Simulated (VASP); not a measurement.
# TlPd3 (I4/mmm) in VASP: further runs

The runs below take TlPd3 through single point, with PBEsol.

Program: VASP 6.6.1. These are calculated values, not measurements. Logs are shortened: lines on timing, memory, paths and dates and some standing lists are left out, and cuts for length are marked.

### Step 1. The cell of the first run

Symmetry: I4/mmm, No. 139, tetragonal system. Conventional cell: a = 4.047 Å, b = 4.047 Å, c = 7.399 Å, α = 90.00°, β = 90.00°, γ = 90.00°. Within 3.7 Å of Tl (site symmetry 4/mmm) lie 14 Pd at 2.74 to 3.70 Å. Within 3.7 Å of Pd (site symmetry -4m2) lie 4 Tl at 2.74 Å and 10 Pd at 2.74 to 3.70 Å. Pd (site symmetry 4/mmm) has 8 Pd at 2.74 Å and 6 Tl at 2.86 to 3.70 Å within 3.7 Å.

### Step 2. Single point, PBEsol (equal strain along all axes, cell held: -2.0 %)

The input, INCAR:

```
SYSTEM = TlPd3
PREC = Accurate
ENCUT = 520
EDIFF = 1E-7
ISMEAR = 0
SIGMA = 0.1
LREAL = .FALSE.
LASPH = .TRUE.
NELM = 80
ALGO = Fast
ISIF = 2
LWAVE = .FALSE.
LCHARG = .FALSE.
GGA = PS
NBANDS = 53
```

The input, KPOINTS:

```
regular mesh
0
G
  10 10 6
  0 0 0
```

The input, POSCAR:

```
TlPd3
1.0
    4.0473461856      0.0000000000      0.0000000000
    0.0000000000      4.0473461856      0.0000000000
    0.0000000000      0.0000000000      7.3987503112
Tl Pd
2 6
Direct
    0.0000000000      0.0000000000      0.0000000000
    0.5000000000      0.5000000000      0.5000000000
    0.0000000000      0.5000000000      0.2500000000
    0.5000000000      0.0000000000      0.2500000000
    0.5000000000      0.5000000000      0.0000000000
    0.5000000000      0.0000000000      0.7500000000
    0.0000000000      0.5000000000      0.7500000000
    0.0000000000      0.0000000000      0.5000000000
```

Potentials or basis: VASP PAW PBE potentials, release 64 (Tl_d, Pd).

The run is started by

```bash
> cat potpaw_PBE.64/Tl_d/POTCAR potpaw_PBE.64/Pd/POTCAR > POTCAR
> mpirun -np 1 vasp_std > vasp.out
```

OUTCAR:

```text
SYSTEM = TlPd3
   PREC = Accurate
   ENCUT = 520
   EDIFF = 1E-7
   ISMEAR = 0
   LREAL = .FALSE.
   LASPH = .TRUE.
   NELM = 80
   ISIF = 2
   GGA = PS

 ion  position               nearest neighbor table
   1  0.000  0.000  0.000-   3 2.74   4 2.74   6 2.74   7 2.74   3 2.74   7 2.74   4 2.74   6 2.74
                             5 2.86   5 2.86   5 2.86   5 2.86   8 3.70   8 3.70
   2  0.500  0.500  0.500-   3 2.74   4 2.74   6 2.74   7 2.74   4 2.74   6 2.74   3 2.74   7 2.74
                             8 2.86   8 2.86   8 2.86   8 2.86   5 3.70   5 3.70
   3  0.000  0.500  0.250-   1 2.74   2 2.74   5 2.74   8 2.74   1 2.74   8 2.74   2 2.74   5 2.74
                             4 2.86   4 2.86   4 2.86   4 2.86
   4  0.500  0.000  0.250-   1 2.74   2 2.74   5 2.74   8 2.74   2 2.74   5 2.74   1 2.74   8 2.74
                             3 2.86   3 2.86   3 2.86   3 2.86
   5  0.500  0.500  0.000-   3 2.74   4 2.74   6 2.74   7 2.74   4 2.74   6 2.74   3 2.74   7 2.74
                             1 2.86   1 2.86   1 2.86   1 2.86   2 3.70   2 3.70
   6  0.500  0.000  0.750-   1 2.74   2 2.74   5 2.74   8 2.74   2 2.74   5 2.74   1 2.74   8 2.74
                             7 2.86   7 2.86   7 2.86   7 2.86
   7  0.000  0.500  0.750-   1 2.74   2 2.74   5 2.74   8 2.74   1 2.74   8 2.74   2 2.74   5 2.74
                             6 2.86   6 2.86   6 2.86   6 2.86
   8  0.000  0.000  0.500-   3 2.74   4 2.74   6 2.74   7 2.74   3 2.74   7 2.74   4 2.74   6 2.74
                             2 2.86   2 2.86   2 2.86   2 2.86   1 3.70   1 3.70

  LATTYP: Found a simple tetragonal cell.
 ALAT       =     4.0473461856
 C/A-ratio  =     1.8280497817

  Lattice vectors:

 A1 = (   4.0473461856,   0.0000000000,   0.0000000000)
 A2 = (   0.0000000000,   4.0473461856,   0.0000000000)
 A3 = (   0.0000000000,   0.0000000000,   7.3987503112)

Analysis of symmetry for initial positions (statically):
=====================================================================
 Subroutine PRICEL returns following result:

  LATTYP: Found a body centered tetragonal cell.
 ALAT       =     4.0473461856
 C/A-ratio  =     1.8280497817

  Lattice vectors:

 A1 = (   2.0236730928,  -2.0236730928,  -3.6993751556)
 A2 = (  -2.0236730928,   2.0236730928,  -3.6993751556)
 A3 = (   2.0236730928,   2.0236730928,   3.6993751556)

   2 primitive cells build up your supercell.

 Routine SETGRP: Setting up the symmetry group for a
 simple tetragonal supercell.

 Subroutine GETGRP returns: Found 16 space group operations
 (whereof 16 operations were pure point group operations)
 out of a pool of 16 trial point group operations.

The static configuration has the point symmetry D_4h.

Analysis of symmetry for dynamics (positions and initial velocities):
=====================================================================
 Subroutine PRICEL returns following result:

  LATTYP: Found a body centered tetragonal cell.
 ALAT       =     4.0473461856
 C/A-ratio  =     1.8280497817

  Lattice vectors:

 A1 = (   2.0236730928,  -2.0236730928,  -3.6993751556)
 A2 = (  -2.0236730928,   2.0236730928,  -3.6993751556)
 A3 = (   2.0236730928,   2.0236730928,   3.6993751556)

   2 primitive cells build up your supercell.

 Routine SETGRP: Setting up the symmetry group for a
 simple tetragonal supercell.

 Subroutine GETGRP returns: Found 16 space group operations
 (whereof 16 operations were pure point group operations)
 out of a pool of 16 trial point group operations.

The dynamic configuration has the point symmetry D_4h.

 Subroutine INISYM returns: Found 16 space group operations
 (whereof 16 operations are pure point group operations),
 and found     2 'primitive' translations

----------------------------------------------------------------------------------------

                                     Primitive cell

  volume of cell :      60.5995

  direct lattice vectors                    reciprocal lattice vectors
     2.023673093 -2.023673093 -3.699375156     0.247075480  0.000000000 -0.135157960
    -2.023673093  2.023673093 -3.699375156     0.000000000  0.247075480 -0.135157960
     2.023673093  2.023673093  3.699375156     0.247075480  0.247075480  0.000000000

  length of vectors
     4.677166035  4.677166035  4.677166035     0.281627355  0.281627355  0.349417494

  position of ions in fractional coordinates (direct lattice)
     0.000000000  0.000000000  0.000000000
     0.750000000  0.250000000  0.500000000
     0.250000000  0.750000000  0.500000000
     0.500000000  0.500000000  0.000000000

  ion indices of the primitive-cell ions
   primitive index   ion index
                 1           1
                 2           3
                 3           4
                 4           8

----------------------------------------------------------------------------------------

 KPOINTS: regular mesh

Automatic generation of k-mesh.
 Grid dimensions read from file:
 generate k-points for:   10   10    6

 Generating k-lattice:

  Cartesian coordinates                     Fractional coordinates (reciprocal lattice)
     0.024707548  0.000000000  0.000000000     0.100000000  0.000000000  0.000000000
     0.000000000  0.024707548  0.000000000     0.000000000  0.100000000  0.000000000
     0.000000000  0.000000000  0.022526327     0.000000000  0.000000000  0.166666667

  Length of vectors
     0.024707548  0.024707548  0.022526327

  Shift w.r.t. Gamma in fractional coordinates (k-lattice)
     0.000000000  0.000000000  0.000000000

 Subroutine IBZKPT returns following result:
 ===========================================

 Found     84 irreducible k-points:

 Following reciprocal coordinates:
            Coordinates               Weight
  0.000000  0.000000  0.000000      1.000000
  0.100000  0.000000  0.000000      4.000000
  0.200000  0.000000  0.000000      4.000000
  0.300000  0.000000  0.000000      4.000000
  0.400000  0.000000  0.000000      4.000000
  0.500000  0.000000  0.000000      2.000000
[... 16 lines left out ...]
  0.100000  0.000000  0.166667      8.000000
  0.200000  0.000000  0.166667      8.000000
 [... further k-points ...]
   k-points           NKPTS =     84   k-points in BZ     NKDIM =     84   number of bands    NBANDS=     53
   number of dos      NEDOS =    301   number of ions     NIONS =      8
   total plane-waves  NPLWV =  50400
   dimension x,y,z NGX =    30 NGY =   30 NGZ =   56
   dimension x,y,z NGXF=    60 NGYF=   60 NGZF=  112
   ions per type =               2   6
   NGX,Y,Z   is equivalent  to a cutoff of  12.32, 12.32, 12.58 a.u.
   NGXF,Y,Z  is equivalent  to a cutoff of  24.65, 24.65, 25.17 a.u.
 SYSTEM =  TlPd3
   PREC   = accura    normal or accurate (medium, high low for compatibility)
   ISTART =      0    job   : 0-new  1-cont  2-samecut
   ICHARG =      2    charge: 1-file 2-atom 10-const
   ISPIN  =      1    spin polarized calculation?
   LNONCOLLINEAR =      F non collinear calculations
   LSORBIT =      F    spin-orbit coupling
   LASPH  =      T    aspherical Exc in radial PAW
   ENCUT  =  520.0 eV  38.22 Ry    6.18 a.u.   7.53  7.53 13.76*2*pi/ulx,y,z
   NELM   =     80;   NELMIN=  2; NELMDL= -5     # of ELM steps
   EDIFF  = 0.1E-06   stopping-criterion for ELM
   LREAL  =      F    real-space projection
   EDIFFG = 0.1E-05   stopping-criterion for IOM
   NSW    =      0    number of steps for IOM
   IBRION =     -1    ionic relax: 0-MD 1-quasi-New 2-CG
   NFREE  =      0    steps in history (QN), initial steepest desc. (CG)
   ISIF   =      2    stress and relaxation
   ISYM   =      2    0-nonsym 1-usesym 2-fastsym
   POTIM  = 0.5000    time-step for ionic-motion
   TEBEG  =    0.0;   TEEND  =   0.0 temperature during run
   PSTRESS=    0.0 pullay stress
   NELECT =      86.0000    total number of electrons
   NUPDOWN=      -1.0000    fix difference up-down
   EMIN   =  10.00;   EMAX   =-10.00  energy-range for DOS
   EFERMI =   0.00;   METHOD = LEGACY
   ISMEAR =     0;   SIGMA  =   0.10  broadening in eV -4-tet -1-fermi 0-gaus
   EFERMI_NEDOS =   21; number of points for ismear=-14 and -15
   IALGO  =     68    algorithm
   IMIX   =      4    mixing-type and parameters
     AMIX     =   0.40;   BMIX     =  1.00
     AMIX_MAG =   1.60;   BMIX_MAG =  1.00
  volume/ion in A,a.u.               =      15.15       102.24
  Fermi-wavevector in a.u.,A,eV,Ry     =   1.460185  2.759350 29.009539  2.132141
  Thomas-Fermi vector in A             =   2.576664
   LORBIT       =      0    0 simple, 1 ext, 2 COOP (PROOUT), +10 PAW based schemes
   GGA     = PS    functional components
   LHFCALC =     F    Hartree Fock is set to
   AEXX    =    0.0000 exact exchange contribution
   IVDW    =     0    specifies the selected vdW correction
   LEPSILON=     F    determine dielectric tensor
   LRPA    =     F    only Hartree local field effects (RPA)
 non-spin polarized calculation
 RMM-DIIS sequential band-by-band and
 Gauss-broadening in eV      SIGMA  =   0.10
  energy-cutoff  :      520.00
  volume of cell :      121.20
 maximum number of plane-waves:      3315
   NGX = 15   NGY = 15   NGZ = 27

 number of electron      85.9999977 magnetization

 Free energy of the ion-electron system (eV)
  ---------------------------------------------------
  ext. energy  EPLUGINS =         0.00000000
  ---------------------------------------------------
  free energy    TOTEN  =       -42.57345977 eV

  energy without entropy =      -42.56015862  energy(sigma->0) =      -42.56680920

 E-fermi :  10.8182     XC(G=0): -13.3835

 val. band max:       10.7877706424   @ k =   0.5000   0.4000   0.0000
 cond. band min:      10.8243416361   @ k =   0.4000   0.0000   0.5000
 fundamental gap:      0.0365709937
 Fermi energy:        10.8182060322

 k-point     1 :       0.0000    0.0000    0.0000
  band No.  band energies     occupation
      1      -0.9558      2.00000
      2      -0.7949      2.00000
      3      -0.7949      2.00000
      4      -0.7936      2.00000
      5      -0.7778      2.00000
      6      -0.7763      2.00000
[... 45 lines left out ...]
     52      18.2155      0.00000
     53      19.0605      0.00000
[... 1286 lines left out ...]
     52      19.3049      0.00000
     53      19.9024      0.00000

 [... further k-points ...]

------------------------ aborting loop because EDIFF is reached ----------------------------------------

  FORCE on cell =-STRESS in cart. coord.  units (eV):
  Direction    XX          YY          ZZ          XY          YZ          ZX
  --------------------------------------------------------------------------------------
  -------------------------------------------------------------------------------------
  Total        9.0293264      9.0293264      8.9337194      0.0000000      0.0000000      0.0000000
  in kB      119.3622114    119.3622114    118.0983452      0.0000000      0.0000000      0.0000000
  external PRESSURE =     118.9409227 kB  Pullay stress =       0.0000000 kB

 VOLUME and BASIS-vectors are now :
 -----------------------------------------------------------------------------
  energy-cutoff  :      520.00
  volume of cell :      121.20
      direct lattice vectors                 reciprocal lattice vectors
     4.047346186  0.000000000  0.000000000     0.247075480  0.000000000  0.000000000
     0.000000000  4.047346186  0.000000000     0.000000000  0.247075480  0.000000000
     0.000000000  0.000000000  7.398750311     0.000000000  0.000000000  0.135157960

 POSITION                                       TOTAL-FORCE (eV/Angst)
 -----------------------------------------------------------------------------------
      0.00000      0.00000      0.00000        -0.000000     -0.000000      0.000000
      2.02367      2.02367      3.69938        -0.000000     -0.000000      0.000000
      0.00000      2.02367      1.84969        -0.000000      0.000000     -0.000000
      2.02367      0.00000      1.84969         0.000000      0.000000      0.000000
      2.02367      2.02367      0.00000         0.000000      0.000000      0.000000
      2.02367      0.00000      5.54906        -0.000000      0.000000     -0.000000
      0.00000      2.02367      5.54906         0.000000      0.000000     -0.000000
      0.00000      0.00000      3.69938        -0.000000     -0.000000      0.000000
 -----------------------------------------------------------------------------------
    total drift:                                0.000000      0.000000      0.000000

  FREE ENERGIE OF THE ION-ELECTRON SYSTEM (eV)
  ---------------------------------------------------
  free  energy   TOTEN  =       -42.5734597702 eV

  energy  without entropy=      -42.5601586215  energy(sigma->0) =      -42.56680920
```

Wall time 9.1 min (1 thread of Oxide Virtual Turin-like, shared host); peak memory 0.48 GiB.

What came out:

* Free energy: -42.5735 eV
* Pressure: 11.9 GPa
* Band gap on the k mesh: zero (bands 43 and 44 overlap by 2.13 eV)

Stress tensor (GPa, compression positive):
```
11.94  0.00  0.00
 0.00 11.94  0.00
 0.00  0.00 11.81
```

Caveat: the cell differs from its parent crystal (equal strain along all axes, cell held: -2.0 %); the cell stands under pressure; the PAW data sets were made with another functional, which shifts forces and pressure a little; spin-orbit coupling is left out, which moves the levels of the heavy elements.

### Step 3. Single point, PBEsol (equal strain along all axes, cell held: -1.0 %)

The input, INCAR:

```
PREC = Accurate
ENCUT = 520
EDIFF = 1E-7
ISMEAR = 0
SIGMA = 0.1
LREAL = F
LASPH = T
NELM = 60
ALGO = Fast
ISIF = 2
LWAVE = F
LCHARG = T
GGA = PS
LELF = T
LVHAR = T
NBANDS = 53
```

The input, KPOINTS:

```
regular mesh
0
Gamma
  10 10 6
```

Changes to POSCAR since step 2:

```diff
@@ -2,5 +2,5 @@
 1.0
-    4.0473461856      0.0000000000      0.0000000000
-    0.0000000000      4.0473461856      0.0000000000
-    0.0000000000      0.0000000000      7.3987503112
+    4.0886456365      0.0000000000      0.0000000000
+    0.0000000000      4.0886456365      0.0000000000
+    0.0000000000      0.0000000000      7.4742477634
 Tl Pd
```

Potentials or basis: VASP PAW PBE potentials, release 64 (Tl_d, Pd).

The run is started by

```bash
> cat potpaw_PBE.64/Tl_d/POTCAR potpaw_PBE.64/Pd/POTCAR > POTCAR
> mpirun -np 1 vasp_std > vasp.out
```

OUTCAR:

```text
PREC = Accurate
   ENCUT = 520
   EDIFF = 1E-7
   ISMEAR = 0
   LREAL = F
   LASPH = T
   NELM = 60
   ISIF = 2
   GGA = PS

 ion  position               nearest neighbor table
   1  0.000  0.000  0.000-   3 2.77   4 2.77   6 2.77   7 2.77   3 2.77   7 2.77   4 2.77   6 2.77
                             5 2.89   5 2.89   5 2.89   5 2.89   8 3.74   8 3.74
   2  0.500  0.500  0.500-   3 2.77   4 2.77   6 2.77   7 2.77   4 2.77   6 2.77   3 2.77   7 2.77
                             8 2.89   8 2.89   8 2.89   8 2.89   5 3.74   5 3.74
   3  0.000  0.500  0.250-   1 2.77   2 2.77   5 2.77   8 2.77   1 2.77   8 2.77   2 2.77   5 2.77
                             4 2.89   4 2.89   4 2.89   4 2.89
   4  0.500  0.000  0.250-   1 2.77   2 2.77   5 2.77   8 2.77   2 2.77   5 2.77   1 2.77   8 2.77
                             3 2.89   3 2.89   3 2.89   3 2.89
[... 1583 lines left out ...]
 VOLUME and BASIS-vectors are now :
 -----------------------------------------------------------------------------
  energy-cutoff  :      520.00
  volume of cell :      124.95
      direct lattice vectors                 reciprocal lattice vectors
     4.088645636  0.000000000  0.000000000     0.244579768  0.000000000  0.000000000
     0.000000000  4.088645636  0.000000000     0.000000000  0.244579768  0.000000000
     0.000000000  0.000000000  7.474247763     0.000000000  0.000000000  0.133792728

 POSITION                                       TOTAL-FORCE (eV/Angst)
 -----------------------------------------------------------------------------------
      0.00000      0.00000      0.00000        -0.000000      0.000000      0.000000
      2.04432      2.04432      3.73712         0.000000      0.000000      0.000000
      0.00000      2.04432      1.86856        -0.000000     -0.000000     -0.000000
      2.04432      0.00000      1.86856        -0.000000     -0.000000      0.000000
      2.04432      2.04432      0.00000         0.000000      0.000000     -0.000000
      2.04432      0.00000      5.60569        -0.000000     -0.000000     -0.000000
      0.00000      2.04432      5.60569         0.000000     -0.000000      0.000000
      0.00000      0.00000      3.73712        -0.000000      0.000000      0.000000
 -----------------------------------------------------------------------------------
    total drift:                                0.000000      0.000000      0.000000

  FREE ENERGIE OF THE ION-ELECTRON SYSTEM (eV)
  ---------------------------------------------------
  free  energy   TOTEN  =       -42.7767858875 eV

  energy  without entropy=      -42.7630554651  energy(sigma->0) =      -42.76992068
```

It took 11 min on 1 thread of Oxide Virtual Turin-like, shared host; peak memory 0.48 GiB.

Results:

- Free energy: -42.7768 eV
- Pressure: 5.4 GPa
- Band gap on the k mesh: zero (bands 43 and 44 overlap by 2.04 eV)

Levels at points of the mesh, in eV from the Fermi level:
```csv
k point,band 41,band 42,band 43,band 44,band 45,band 46
"(0.00, 0.00, 0.00)",-0.30,-0.26,-0.25,0.63,0.63,2.33
"(0.50, 0.00, 0.00)",-0.39,-0.39,0.68,0.68,0.97,0.97
"(0.50, 0.50, 0.00)",-0.58,-0.58,-0.58,-0.58,-0.52,-0.52
"(0.00, 0.00, 0.50)",-0.42,-0.42,-0.25,-0.25,3.20,3.20
"(0.50, 0.00, 0.50)",-0.54,-0.54,-0.19,-0.19,2.89,2.89
"(0.50, 0.50, 0.50)",-0.67,-0.67,-0.59,-0.59,0.62,0.62
```

Caveat: the cell differs from its parent crystal (equal strain along all axes, cell held: -1.0 %); the cell stands under pressure; the PAW data sets were made with another functional, which shifts forces and pressure a little; spin-orbit coupling is left out, which moves the levels of the heavy elements.

The gap in the log of VASP goes by the Fermi energy; the results here count the filled bands.